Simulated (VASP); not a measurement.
# La2MgVO6 in VASP: further runs

Runs on La2MgVO6. Level: PBEsol. Tasks: single point.

Program: VASP 6.6.1. These are calculated values, not measurements. Logs are shortened: lines on timing, memory, paths and dates and some standing lists are left out, and cuts for length are marked.

## 1. The cell of the first run

The cell holds a disordered packing, 10 atoms: a = 5.121 Å, b = 5.121 Å, c = 5.121 Å, α = 90.00°, β = 90.00°, γ = 90.00°.

## 2. Single point, PBEsol, collinear spin, ferromagnetic start

Contents of INCAR:

```
SYSTEM = La2MgVO6
ALGO = Normal ; EDIFF = 1E-6
ENCUT = 520 ; GGA = PS
GGA_COMPAT = .False. ; ISIF = 2
ISMEAR = 0 ; ISPIN = 2
LASPH = .True. ; LCHARG = .False.
LMAXMIX = 6 ; LORBIT = 11
LREAL = .False. ; LWAVE = .False.
MAGMOM = 0 0 0 0 0 0 0 0 0 0.8 ; NBANDS = 52
NELM = 200 ; PREC = Accurate
SIGMA = 0.1
```

Contents of KPOINTS:

```
k-points
0
Gamma
  1 1 1
  0 0 0
```

Contents of POSCAR:

```
La2MgVO6
1.0
    5.1211782482      0.0000000000      0.0000000000
    0.0000000000      5.1211782482      0.0000000000
    0.0000000000      0.0000000000      5.1211782482
La Mg O V
2 1 6 1
Direct
    0.6670113467      0.2855272613      0.8850244573
    0.2552424338      1.0245154036      0.3692837680
    0.1452249783     -0.2088777129      0.8950403165
    0.6591285904      0.9385681902      0.1370854452
    0.2081163647      0.2852197149      0.6857867135
    0.8757875205      0.8447745402      0.6082526030
    1.1188737674      0.5203935249      0.0822359581
    0.5579919037      0.3426301361      0.3487203361
    0.4326887081      0.6671925550      0.6707491584
    0.6972803576      0.6986569939      0.3799397142
```

Potentials or basis: VASP PAW PBE potentials, release 64 (La, Mg, O, V_sv).

Command:

```
> cat potpaw_PBE.64/La/POTCAR potpaw_PBE.64/Mg/POTCAR potpaw_PBE.64/O/POTCAR potpaw_PBE.64/V_sv/POTCAR > POTCAR
> mpirun -np 1 vasp_gam > vasp.out
```

OUTCAR:

```text
SYSTEM = La2MgVO6
   EDIFF = 1E-6
   ENCUT = 520
   GGA = PS
   ISIF = 2
   ISMEAR = 0
   ISPIN = 2
   LASPH = .True.
   LORBIT = 11
   LREAL = .False.
   NELM = 200
   PREC = Accurate

 ion  position               nearest neighbor table
   1  0.667  0.286  0.885-   4 2.20   8 2.46   9 2.54   5 2.56   7 2.80   8 2.82   2 3.52   3 3.52
                             3 3.56   2 3.63
   2  0.255  0.025  0.369-   5 2.11   8 2.25   4 2.43   6 2.47   9 2.56   3 2.76  10 2.81   3 3.00
                             1 3.52   1 3.63
   3  0.145  0.791  0.895-   7 1.69   9 1.97   6 2.03   2 2.76   5 2.77   2 3.00   1 3.52   1 3.56

   4  0.659  0.939  0.137-  10 1.76   1 2.20   2 2.43
   5  0.208  0.285  0.686-   2 2.11   1 2.56   3 2.77
   6  0.876  0.845  0.608-  10 1.66   3 2.03   2 2.47
   7  0.119  0.520  0.082-   3 1.69   1 2.80
   8  0.558  0.343  0.349-  10 1.96   2 2.25   1 2.46   1 2.82
   9  0.433  0.667  0.671-   3 1.97  10 2.02   1 2.54   2 2.56
  10  0.697  0.699  0.380-   6 1.66   4 1.76   8 1.96   9 2.02   2 2.81

  LATTYP: Found a simple cubic cell.
 ALAT       =     5.1211782482

  Lattice vectors:

 A1 = (   5.1211782482,   0.0000000000,   0.0000000000)
 A2 = (   0.0000000000,   5.1211782482,   0.0000000000)
 A3 = (   0.0000000000,   0.0000000000,   5.1211782482)

Analysis of symmetry for initial positions (statically):
=====================================================================
 Subroutine PRICEL returns:
 Original cell was already a primitive cell.

 Routine SETGRP: Setting up the symmetry group for a
 simple cubic supercell.

 Subroutine GETGRP returns: Found  1 space group operations
 (whereof  1 operations were pure point group operations)
 out of a pool of 48 trial point group operations.

The static configuration has the point symmetry C_1 .

Analysis of symmetry for dynamics (positions and initial velocities):
=====================================================================
 Subroutine PRICEL returns:
 Original cell was already a primitive cell.

 Routine SETGRP: Setting up the symmetry group for a
 simple cubic supercell.

 Subroutine GETGRP returns: Found  1 space group operations
 (whereof  1 operations were pure point group operations)
[... 156 lines left out ...]

  energy without entropy =      -74.43463302  energy(sigma->0) =      -74.43463302

 E-fermi :   6.8808     XC(G=0): -10.9414

 val. band max:        6.3998682449   @ k =   0.0000   0.0000   0.0000
 cond. band min:       7.3728706699   @ k =   0.0000   0.0000   0.0000
 fundamental gap:      0.9730024250
 Fermi energy:         6.8807809524

 spin component 1

 k-point     1 :       0.0000    0.0000    0.0000
  band No.  band energies     occupation
      1     -58.7863      1.00000
      2     -33.0457      1.00000
      3     -32.7963      1.00000
      4     -32.6799      1.00000
      5     -25.3176      1.00000
      6     -24.7305      1.00000
[... 40 lines left out ...]
     47       9.8077      0.00000
     48       9.8581      0.00000
 Fermi energy:         6.8807809524

 spin component 2

 k-point     1 :       0.0000    0.0000    0.0000
  band No.  band energies     occupation
      1     -58.0206      1.00000
      2     -32.5712      1.00000
      3     -32.0366      1.00000
      4     -31.6608      1.00000
      5     -25.3040      1.00000
      6     -24.6880      1.00000
[... 40 lines left out ...]
     47       9.8499      0.00000
     48       9.8750      0.00000
 [bands above 48 left out]

------------------------ aborting loop because EDIFF is reached ----------------------------------------

  FORCE on cell =-STRESS in cart. coord.  units (eV):
  Direction    XX          YY          ZZ          XY          YZ          ZX
  --------------------------------------------------------------------------------------
  -------------------------------------------------------------------------------------
  Total       -1.6714999      2.0878498     15.1659262      3.0434374      0.0415065      1.0682876
  in kB      -19.9391782     24.9057803    180.9130284     36.3049030      0.4951269     12.7435111
  external PRESSURE =      61.9598768 kB  Pullay stress =       0.0000000 kB

 VOLUME and BASIS-vectors are now :
 -----------------------------------------------------------------------------
  energy-cutoff  :      520.00
  volume of cell :      134.31
      direct lattice vectors                 reciprocal lattice vectors
     5.121178248  0.000000000  0.000000000     0.195267564  0.000000000  0.000000000
     0.000000000  5.121178248  0.000000000     0.000000000  0.195267564  0.000000000
     0.000000000  0.000000000  5.121178248     0.000000000  0.000000000  0.195267564

 POSITION                                       TOTAL-FORCE (eV/Angst)
 -----------------------------------------------------------------------------------
      3.41588      1.46224      4.53237         1.013738      1.768466     -0.687810
      1.30714      0.12555      1.89117        -2.191344      2.121144      0.626790
      0.74372      4.05148      4.58366         0.176036      1.467667     -4.032481
      3.37551      4.80658      0.70204         0.762624     -2.240950     -0.592317
      1.06580      1.46066      3.51204        -0.948263     -2.668514      0.284693
      4.48506      4.32624      3.11497         2.554196      0.599893      0.931905
      0.60877      2.66503      0.42114        -2.741504     -2.559024      4.263900
      2.85758      1.75467      1.78586         2.758529      3.226020     -0.469561
      2.21588      3.41681      3.43503         2.150773      2.129006     -1.359069
      3.57090      3.57795      1.94574        -3.534783     -3.843708      1.033949
 -----------------------------------------------------------------------------------
    total drift:                                0.000655      0.000358      0.001725

  FREE ENERGIE OF THE ION-ELECTRON SYSTEM (eV)
  ---------------------------------------------------
  free  energy   TOTEN  =       -74.4346330203 eV

  energy  without entropy=      -74.4346330203  energy(sigma->0) =      -74.43463302

 total charge

# of ion       s       p       d       f       tot
--------------------------------------------------
    1        2.000   5.683   0.628   0.230   8.541
    2        2.041   5.616   0.952   0.339   8.949
    3        0.208   0.226   0.101   0.000   0.535
    4        1.577   3.471   0.000   0.000   5.048
    5        1.580   3.332   0.000   0.000   4.912
    6        1.574   3.485   0.000   0.000   5.058
    7        1.566   3.391   0.000   0.000   4.957
    8        1.562   3.430   0.000   0.000   4.992
    9        1.564   3.400   0.000   0.000   4.964
   10        2.325   6.344   3.208   0.000  11.877
--------------------------------------------------
tot         15.998  38.378   4.889   0.569  59.834

 magnetization (x)

# of ion       s       p       d       f       tot
--------------------------------------------------
    1        0.001   0.000   0.022   0.002   0.026
    2        0.004  -0.001   0.052   0.025   0.080
    3        0.000   0.002   0.001   0.000   0.003
    4       -0.001  -0.024   0.000   0.000  -0.025
    5        0.002  -0.000   0.000   0.000   0.001
    6       -0.001  -0.028   0.000   0.000  -0.029
    7        0.003   0.061   0.000   0.000   0.063
    8       -0.001  -0.030   0.000   0.000  -0.030
    9       -0.001  -0.018   0.000   0.000  -0.019
   10        0.019   0.009   0.754   0.000   0.782
--------------------------------------------------
tot          0.026  -0.030   0.829   0.027   0.851
```

stdout:

```text
POSCAR found type information on POSCAR LaMgO V
 POSCAR found :  4 types and      10 ions
 scaLAPACK will be used
 -----------------------------------------------------------------------------
|                                                                             |
|                                                                             |
|     You enforced a specific xc type in the INCAR file but a different       |
|     I HOPE YOU KNOW WHAT YOU ARE DOING!                                     |
|                                                                             |
 -----------------------------------------------------------------------------

 LDA part: xc-table for (Slater+PW92), standard interpolation
 POSCAR, INCAR and KPOINTS ok, starting setup
 FFT: planning ... GRIDC
 FFT: planning ... GRID_SOFT
 FFT: planning ... GRID
 WAVECAR not read
 entering main loop
```

It took 81 s on 1 thread of Intel Xeon (Emerald Rapids), shared host; peak memory 0.28 GiB.

Results:

| Property | Result |
| --- | --- |
| Free energy | -74.4346 eV |
| Pressure | 6.2 GPa |
| Largest force | 5.678 eV/Å |
| Net moment | 1.00 μB per cell |
| Site moments | La +0.03, +0.08; Mg +0.00; O -0.03, +0.00, +0.06, -0.02 (each value once); V +0.78 μB |
| Valence electrons inside the program's atomic spheres | La 8.54, 8.95; Mg 0.54; O 5.05, 4.91, 5.06, 4.96, 4.99 (each value once); V 11.88 |

Forces in eV/Å, atoms in the order of the input:
```
La   1.014  1.768 -0.688
La  -2.191  2.121  0.627
Mg   0.176  1.468 -4.032
O    0.763 -2.241 -0.592
O   -0.948 -2.669  0.285
O    2.554  0.600  0.932
O   -2.742 -2.559  4.264
O    2.759  3.226 -0.470
O    2.151  2.129 -1.359
V   -3.535 -3.844  1.034
```

Caveat: the k points lie up to 1.23 Å⁻¹ apart, too coarse for converged energies, forces and pressures; the PAW data sets were made with another functional, which shifts forces and pressure a little; spin-orbit coupling is left out, which moves the levels of the heavy elements.

## 3. Single point, PBEsol, collinear spin, ferromagnetic start

Contents of INCAR:

```
PREC = Accurate
ENCUT = 520
EDIFF = 1E-6
ISMEAR = 0
SIGMA = 0.1
LREAL = False
LASPH = True
NELM = 200
ALGO = Normal
ISIF = 2
LWAVE = False
LCHARG = True
ISPIN = 2
MAGMOM = 0 0 0 0 0 0 0 0 0 0.8
LORBIT = 11
LMAXMIX = 6
GGA = PS
LELF = True
LVHAR = True
NBANDS = 52
GGA_COMPAT = False
```

Contents of KPOINTS:

```
Automatic mesh
0
Gamma
  1 1 1
```

Contents of POSCAR:

```
La2MgVO6
1.0
    5.1211782482      0.0000000000      0.0000000000
    0.0000000000      5.1211782482      0.0000000000
    0.0000000000      0.0000000000      5.1211782482
La Mg O V
2 1 6 1
Direct
    0.6567539416      0.4168443074      0.8994105998
    0.3265652783      1.0682135506      0.4879666122
    0.1310760859     -0.1122456537      0.9762526820
    0.9000159293      0.9850483142      0.2953177817
    0.0099797346      0.1955450389      0.6613181256
    0.9671430597      0.6920774533      0.6471510733
    1.1776063452      0.5288597406      0.1898516226
    0.6233233536      0.4438185687      0.3378236250
    0.4865331530      0.9338464252      0.9017038221
    0.9087545433      0.6115452047      0.3661694456
```

Potentials or basis: VASP PAW PBE potentials, release 64 (La, Mg, O, V_sv).

Command:

```
> cat potpaw_PBE.64/La/POTCAR potpaw_PBE.64/Mg/POTCAR potpaw_PBE.64/O/POTCAR potpaw_PBE.64/V_sv/POTCAR > POTCAR
> mpirun -np 1 vasp_gam > vasp.out
```

OUTCAR:

```text
PREC = Accurate
   ENCUT = 520
   EDIFF = 1E-6
   ISMEAR = 0
   LREAL = False
   LASPH = True
   NELM = 200
   ISIF = 2
   ISPIN = 2
   LORBIT = 11
   GGA = PS

 ion  position               nearest neighbor table
   1  0.657  0.417  0.899-   8 2.26   5 2.46   6 2.49   9 2.62   9 2.79  10 2.89  10 3.18   2 3.24
                             3 3.45   3 3.64   3 3.66
   2  0.327  0.068  0.488-   5 1.96   9 2.37   4 2.43   8 2.57   6 2.79   3 2.85   3 2.95  10 3.23
                             1 3.24
   3  0.131  0.888  0.976-   9 1.87   4 2.08   6 2.13   7 2.15   5 2.34  10 2.70   2 2.85   2 2.95
                             1 3.45   1 3.64   1 3.66
   4  0.900  0.985  0.295-  10 1.95   3 2.08   2 2.43
   5  0.010  0.196  0.661-   2 1.96   3 2.34   1 2.46
   6  0.967  0.692  0.647-  10 1.53   3 2.13   1 2.49   2 2.79
   7  0.178  0.529  0.190-  10 1.70   3 2.15
[... 341 lines left out ...]
    total drift:                               -0.000502      0.000212      0.000341

  FREE ENERGIE OF THE ION-ELECTRON SYSTEM (eV)
  ---------------------------------------------------
  free  energy   TOTEN  =       -75.3072190679 eV

  energy  without entropy=      -75.3072138411  energy(sigma->0) =      -75.30721645

 total charge

# of ion       s       p       d       f       tot
--------------------------------------------------
    1        2.011   5.676   0.664   0.240   8.591
    2        2.043   5.629   0.990   0.367   9.029
    3        0.174   0.192   0.072   0.000   0.438
    4        1.570   3.380   0.000   0.000   4.949
    5        1.577   3.444   0.000   0.000   5.021
    6        1.591   3.541   0.000   0.000   5.132
    7        1.576   3.418   0.000   0.000   4.994
    8        1.565   3.513   0.000   0.000   5.078
    9        1.547   3.435   0.000   0.000   4.982
   10        2.434   6.544   3.608   0.000  12.587
--------------------------------------------------
tot         16.088  38.772   5.334   0.607  60.801

 magnetization (x)

# of ion       s       p       d       f       tot
--------------------------------------------------
    1        0.017  -0.003   0.170   0.013   0.197
    2        0.016  -0.001   0.069   0.014   0.098
    3        0.011   0.001   0.001   0.000   0.013
    4        0.005  -0.005   0.000   0.000   0.000
    5        0.001  -0.021   0.000   0.000  -0.021
    6        0.003   0.016   0.000   0.000   0.019
    7        0.002  -0.001   0.000   0.000   0.001
    8       -0.000   0.006   0.000   0.000   0.006
    9        0.004  -0.007   0.000   0.000  -0.003
   10        0.009   0.015   0.289   0.000   0.313
--------------------------------------------------
tot          0.067   0.001   0.529   0.026   0.624
```

OSZICAR:

```text
N       E                     dE             d eps       ncg     rms          rms(c)
DAV:   1     0.125445855352E+04    0.12545E+04   -0.34687E+04   248   0.255E+03
DAV:   2     0.285571381953E+03   -0.96889E+03   -0.87774E+03   224   0.538E+02
[... 13 lines left out ...]
DAV:  16    -0.753072202064E+02    0.31458E-03   -0.21284E-03   320   0.294E-01    0.165E-01
DAV:  17    -0.753072192580E+02    0.94839E-06   -0.71593E-04   360   0.151E-01    0.495E-02
DAV:  18    -0.753072241385E+02   -0.48805E-05   -0.74840E-05   360   0.495E-02    0.408E-02
DAV:  19    -0.753072179696E+02    0.61689E-05   -0.35043E-05   312   0.359E-02    0.106E-02
DAV:  20    -0.753072190759E+02   -0.11063E-05   -0.48110E-06   280   0.148E-02    0.907E-03
DAV:  21    -0.753072190679E+02    0.79835E-08   -0.41493E-06   264   0.147E-02
   1 F= -.75307219E+02 E0= -.75307216E+02  d E =-.522679E-05  mag=     0.9999
```

It took 72 s on 1 thread of Intel Xeon 8481C, shared host; peak memory 0.29 GiB.

Results:

| Quantity | Value |
| --- | --- |
| Free energy | -75.3072 eV |
| Pressure | 15.1 GPa |
| Largest force | 9.669 eV/Å |
| Net moment | 1.00 μB per cell |
| Site moments | La +0.20, +0.10; Mg +0.01; O +0.00, -0.02, +0.02, +0.01, -0.00 (each value once); V +0.31 μB |
| Valence electrons inside the program's atomic spheres | La 8.59, 9.03; Mg 0.44; O 4.95, 5.02, 5.13, 4.99, 5.08, 4.98; V 12.59 |

Forces on the atoms (eV/Å):
```
La   1.767 -0.908 -0.200
La   2.643  0.062 -2.122
Mg  -1.998 -0.219 -0.285
O    0.153 -3.436 -3.126
O   -1.797  2.575  3.539
O    1.382  1.253  9.487
O    0.332 -0.280 -1.290
O   -1.012 -0.392  1.274
O   -0.524 -0.529 -0.646
V   -0.945  1.874 -6.631
```

Caveat: the k points lie up to 1.23 Å⁻¹ apart, too coarse for converged energies, forces and pressures; the PAW data sets were made with another functional, which shifts forces and pressure a little; spin-orbit coupling is left out, which moves the levels of the heavy elements.
